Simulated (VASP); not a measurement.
## MoSeS (strained database structure): a PBE single-point calculation in VASP

INCAR

```
LREAL = .FALSE.
NSW = 0
LCHARG = .FALSE.
SIGMA = 0.02
ENCUT = 520
ISMEAR = -1
GGA = PE
LWAVE = .FALSE.
NELM = 120
EDIFF = 1E-7
PREC = Accurate
IBRION = -1
NBANDS = 35
LASPH = .TRUE.
ISIF = 2
```

KPOINTS

```
KPOINTS created by Atomic Simulation Environment
0
Gamma
2 10 10
0 0 0
```

KPOINTS_OPT

```
special points
6
Reciprocal
0.0000000000 0.0000000000 0.0000000000 1
0.0000000000 0.0000001111 0.5000000278 1
0.0000000000 0.3333334999 0.6666667777 1
-0.5000000000 0.0000000000 0.0000000000 1
-0.5000000000 0.0000001111 0.5000000278 1
-0.5000000000 0.3333334999 0.6666667777 1
```

POSCAR

```
Mo Se S
 1.0000000000000000
    12.6910365432999992    0.0000000000000000    0.0000000000000000
     0.0000000000000000    1.6087543783068998    2.7864443201264328
     0.0000000000000000   -1.6087543783068998    2.7864443201264328
 Mo  Se  S
   2   2   2
Cartesian
  0.0000000000000000 -0.0000000000000000  3.4055894243687339
  6.3455182716499996 -0.0000000000000000  1.5479598776177781
  8.0322494565175653 -0.0000000000000000  3.4055894243687339
  4.6587870867824339 -0.0000000000000000  3.4055894243687339
  1.5409932544517513 -0.0000000000000000  1.5479598776177781
 11.1500432888482468 -0.0000000000000000  1.5479598776177781
```

VASP ran with the recommended PBE PAW datasets (52 valence electrons in the cell).

Command

```
mpirun -np 1 vasp_std
```

OSZICAR

```
N       E                     dE             d eps       ncg     rms          rms(c)
DAV:   1     0.436955973230E+03    0.43696E+03   -0.28985E+04  2176   0.140E+03
DAV:   2    -0.211226309482E+02   -0.45808E+03   -0.44313E+03  2392   0.358E+02
DAV:   3    -0.436695255259E+02   -0.22547E+02   -0.22120E+02  2297   0.716E+01
DAV:   4    -0.441068005422E+02   -0.43728E+00   -0.43569E+00  2367   0.102E+01
DAV:   5    -0.441136000431E+02   -0.67995E-02   -0.67955E-02  2293   0.128E+00    0.299E+01
DAV:   6    -0.423893528845E+02    0.17242E+01   -0.10473E+01  2129   0.202E+01    0.104E+01
DAV:   7    -0.420202253224E+02    0.36913E+00   -0.53891E+00  2085   0.136E+01    0.739E+00
DAV:   8    -0.416625324800E+02    0.35769E+00   -0.90310E-01  2159   0.604E+00    0.239E+00
DAV:   9    -0.416654496070E+02   -0.29171E-02   -0.11064E-01  2272   0.169E+00    0.104E+00
DAV:  10    -0.416610380548E+02    0.44116E-02   -0.13601E-02  2135   0.722E-01    0.559E-01
DAV:  11    -0.416602226625E+02    0.81539E-03   -0.84767E-03  2185   0.540E-01    0.169E-01
DAV:  12    -0.416601333954E+02    0.89267E-04   -0.53277E-04  2156   0.142E-01    0.814E-02
DAV:  13    -0.416600992533E+02    0.34142E-04   -0.11712E-04  2255   0.556E-02    0.230E-02
DAV:  14    -0.416601077500E+02   -0.84967E-05   -0.22059E-05  2175   0.207E-02    0.128E-02
DAV:  15    -0.416601109577E+02   -0.32077E-05   -0.31156E-06  2264   0.903E-03    0.487E-03
DAV:  16    -0.416601112639E+02   -0.30616E-06   -0.54654E-07  1991   0.362E-03    0.120E-03
DAV:  17    -0.416601112191E+02    0.44755E-07   -0.17605E-07  1916   0.212E-03
   1 F= -.41660111E+02 E0= -.41660111E+02  d E =-.265160E-10
       N       E                     dE             ncg
DAV:   1     0.111697390133E+04   -0.84176E+04      468
DAV:   2    -0.165377163135E+04   -0.27707E+04      492
DAV:   3    -0.178820229152E+04   -0.13443E+03      525
DAV:   4    -0.179082736009E+04   -0.26251E+01      528
DAV:   5    -0.179086724907E+04   -0.39889E-01      484
DAV:   6    -0.179086832545E+04   -0.10764E-02      517
DAV:   7    -0.179086836610E+04   -0.40651E-04      484
DAV:   8    -0.179086836798E+04   -0.18805E-05      517
DAV:   9    -0.179086836808E+04   -0.98531E-07      394
```

From OUTCAR

```
k-points           NKPTS =     28   k-points in BZ     NKDIM =     28   number of bands    NBANDS=     35

   NELECT =      52.0000    total number of electrons

   dimension x,y,z NGX =    96 NGY =   24 NGZ =   24
   dimension x,y,z NGXF=   192 NGYF=   48 NGZF=   48

  energy-cutoff  :      520.00
  volume of cell :      113.78
      direct lattice vectors                 reciprocal lattice vectors
    12.691036543  0.000000000  0.000000000     0.078795770  0.000000000  0.000000000
     0.000000000  1.608754378  2.786444320     0.000000000  0.310799465  0.179440155
     0.000000000 -1.608754378  2.786444320     0.000000000 -0.310799465  0.179440155

 k-points in reciprocal lattice and weights: KPOINTS created by Atomic Simulation Env
   0.00000000  0.00000000  0.00000000       0.005
   0.50000000  0.00000000  0.00000000       0.005
   0.00000000  0.10000000 -0.00000000       0.030
   0.50000000  0.10000000 -0.00000000       0.030
   0.00000000  0.20000000 -0.00000000       0.030
   0.50000000  0.20000000 -0.00000000       0.030
   0.00000000  0.30000000 -0.00000000       0.030
   0.50000000  0.30000000 -0.00000000       0.030
   ...

 E-fermi :   7.3016

 k-point     1 :       0.0000    0.0000    0.0000
  band No.  band energies     occupation
      1     -54.7610      2.00000
      2     -53.9825      2.00000
      3     -28.8810      2.00000
      4     -28.7201      2.00000
      5     -28.7201      2.00000
      6     -28.1965      2.00000
      7     -27.9291      2.00000
      8     -27.9291      2.00000
      9      -7.9986      2.00000
     10      -7.6895      2.00000
     11      -6.8964      2.00000
     12      -6.4462      2.00000
     13       0.2119      2.00000
     14       1.3886      2.00000
     15       3.3933      2.00000
     16       3.3933      2.00000
     17       3.5247      2.00000
     18       4.4987      2.00000
     19       4.4987      2.00000
     20       4.7324      2.00000
     21       4.7324      2.00000
     22       5.7774      2.00000
     23       5.7774      2.00000
     24       5.8181      2.00000
     25       5.8936      2.00000
     26       6.9224      2.00000
     27       8.7921      0.00000
     28       8.7921      0.00000
     29       9.0787      0.00000
     30       9.0787      0.00000
     31       9.8744      0.00000
     32       9.8744      0.00000
     33      10.0965      0.00000
     34      10.0965      0.00000
     35      12.1231      0.00000

 k-point     2 :       0.5000    0.0000    0.0000
  band No.  band energies     occupation
      1     -54.7610      2.00000
      2     -53.9825      2.00000
      3     -28.8811      2.00000
      4     -28.7201      2.00000
      5     -28.7201      2.00000
      6     -28.1965      2.00000
      7     -27.9291      2.00000
      8     -27.9291      2.00000
      9      -7.9450      2.00000
     10      -7.7848      2.00000
     11      -6.7407      2.00000
     12      -6.5643      2.00000
     13       0.4454      2.00000
     14       0.9764      2.00000
     15       3.3933      2.00000
     16       3.3933      2.00000
     17       4.4114      2.00000
     18       4.4983      2.00000
     19       4.4983      2.00000
     20       4.5389      2.00000
     21       4.7331      2.00000
     22       4.7331      2.00000
     23       5.7769      2.00000
     24       5.7769      2.00000
     25       6.6605      2.00000
     26       6.7214      2.00000
     27       8.7911      0.00000
     28       8.7911      0.00000
     29       9.0816      0.00000
     30       9.0816      0.00000
     31       9.8786      0.00000
     32       9.8786      0.00000
     33      10.0897      0.00000
     34      10.0897      0.00000
     35      12.1552      0.00000

 k-point     3 :       0.0000    0.1000   -0.0000
  band No.  band energies     occupation
      1     -54.7579      2.00000
      2     -53.9794      2.00000
      3     -28.8747      2.00000
      4     -28.7529      2.00000
      5     -28.7276      2.00000
      6     -28.1897      2.00000
      7     -27.9615      2.00000
      8     -27.9365      2.00000
      9      -7.8545      2.00000
     10      -7.5415      2.00000
     11      -6.8124      2.00000
     12      -6.3885      2.00000
     13       0.3780      2.00000
     14       1.5632      2.00000
     15       3.0893      2.00000
     16       3.2579      2.00000
     17       3.5400      2.00000
     18       4.2795      2.00000
     19       4.3345      2.00000
     20       4.3585      2.00000
     21       4.8849      2.00000
     22       5.3539      2.00000
     23       5.5371      2.00000
     24       5.8365      2.00000
     25       6.2002      2.00000
     26       6.6690      2.00000
     27       8.6785      0.00000
     28       8.8328      0.00000
     29       8.9160      0.00000
     30       9.0402      0.00000
     31       9.5193      0.00000
     32       9.5359      0.00000
     33       9.8744      0.00000
     34      10.0802      0.00000
     35      12.7826      0.00000

 k-point     4 :       0.5000    0.1000   -0.0000
  band No.  band energies     occupation
      1     -54.7579      2.00000
      2     -53.9794      2.00000
      3     -28.8747      2.00000
      4     -28.7529      2.00000
      5     -28.7276      2.00000
      6     -28.1897      2.00000
      7     -27.9615      2.00000
      8     -27.9365      2.00000
      9      -7.8048      2.00000
     10      -7.6340      2.00000
     11      -6.6537      2.00000
     12      -6.5077      2.00000
     13       0.5974      2.00000
     14       1.1461      2.00000
     15       3.0879      2.00000
     16       3.5400      2.00000
     17       3.7830      2.00000
     18       4.2794      2.00000
     19       4.2917      2.00000
     20       4.3598      2.00000
     21       4.8854      2.00000
     22       4.9305      2.00000
     23       5.5365      2.00000
     24       5.7364      2.00000
     25       6.5425      2.00000
     26       6.5458      2.00000
     27       8.6690      0.00000
     28       8.8645      0.00000
     29       8.9214      0.00000
     30       9.0370      0.00000
     31       9.5152      0.00000
     32       9.5430      0.00000
     33       9.8678      0.00000
     34      10.0843      0.00000
     35      12.8078      0.00000

 k-point     5 :       0.0000    0.2000   -0.0000
  band No.  band energies     occupation
      1     -54.7497      2.00000
      2     -53.9712      2.00000
      3     -28.8579      2.00000
      4     -28.8379      2.00000
      5     -28.7471      2.00000
      6     -28.1719      2.00000
      7     -28.0455      2.00000
      8     -27.9557      2.00000
      9      -7.4542      2.00000
     10      -7.1265      2.00000
     11      -6.5804      2.00000
     12      -6.2253      2.00000
     13       0.7733      2.00000
     14       1.9399      2.00000
     15       2.4954      2.00000
     16       2.7079      2.00000
     17       3.5069      2.00000
     18       3.6766      2.00000
     19       3.8032      2.00000
     20       3.9360      2.00000
     21       4.9794      2.00000
     22       5.0152      2.00000
     23       5.2945      2.00000
     24       5.6925      2.00000
     25       5.8530      2.00000
     26       6.0527      2.00000
     27       8.2953      0.00000
     28       8.5732      0.00000
     29       8.7618      0.00000
     30       9.0422      0.00000
     31       9.4082      0.00000
     32       9.5102      0.00000
     33       9.5579      0.00000
     34      10.4817      0.00000
     35      13.9592      0.00000

 k-point     6 :       0.5000    0.2000   -0.0000
  band No.  band energies     occupation
      1     -54.7498      2.00000
      2     -53.9712      2.00000
      3     -28.8579      2.00000
      4     -28.8379      2.00000
      5     -28.7471      2.00000
      6     -28.1719      2.00000
      7     -28.0455      2.00000
      8     -27.9557      2.00000
      9      -7.4166      2.00000
     10      -7.2102      2.00000
     11      -6.4101      2.00000
     12      -6.3514      2.00000
     13       0.9357      2.00000
     14       1.5476      2.00000
     15       2.4579      2.00000
     16       3.0575      2.00000
     17       3.5194      2.00000
     18       3.6889      2.00000
     19       3.8034      2.00000
     20       3.9358      2.00000
     21       4.9763      2.00000
     22       5.0147      2.00000
     23       5.2949      2.00000
     24       5.4561      2.00000
     25       5.8769      2.00000
     26       6.1107      2.00000
     27       8.5120      0.00000
     28       8.5811      0.00000
     29       8.5824      0.00000
     30       9.0928      0.00000
     31       9.3454      0.00000
     32       9.4777      0.00000
     33       9.6151      0.00000
     34      10.4786      0.00000
     35      14.0595      0.00000

 ...

  Total        2.9651577      2.6443026      2.6443026      0.0000000      0.0000000      0.0000000
  in kB       41.7533350     37.2352728     37.2352728      0.0000000      0.0000000      0.0000000
  external PRESSURE =      38.7412935 kB  Pullay stress =       0.0000000 kB

 POSITION                                       TOTAL-FORCE (eV/Angst)
 -----------------------------------------------------------------------------------
      0.00000      0.00000      3.40559         0.000000     -0.000000     -0.000000
      6.34552      0.00000      1.54796         0.000000      0.000000     -0.000000
      8.03225      0.00000      3.40559         0.256329      0.000000     -0.000000
      4.65879      0.00000      3.40559        -0.256329      0.000000      0.000000
      1.54099      0.00000      1.54796         0.099370     -0.000000      0.000000
     11.15004      0.00000      1.54796        -0.099370      0.000000      0.000000
 -----------------------------------------------------------------------------------
    total drift:                               -0.000000     -0.000000      0.000000

  FREE ENERGIE OF THE ION-ELECTRON SYSTEM (eV)
  ---------------------------------------------------
  free  energy   TOTEN  =       -41.6601112191 eV

  energy  without entropy=      -41.6601112191  energy(sigma->0) =      -41.66011122
```

```yaml
gap_between_bands_v_and_c: 0.70 eV
least_direct_gap: 0.85 eV
pressure: 3.9 GPa
largest_force: 0.26 eV/Å
```

Band v is the last that the valence electrons fill when counted band by band, and c is the next.

The run took about 2.9 min on one core of a shared host (Intel Xeon Platinum 8488C) and held 0.31 GiB at most.
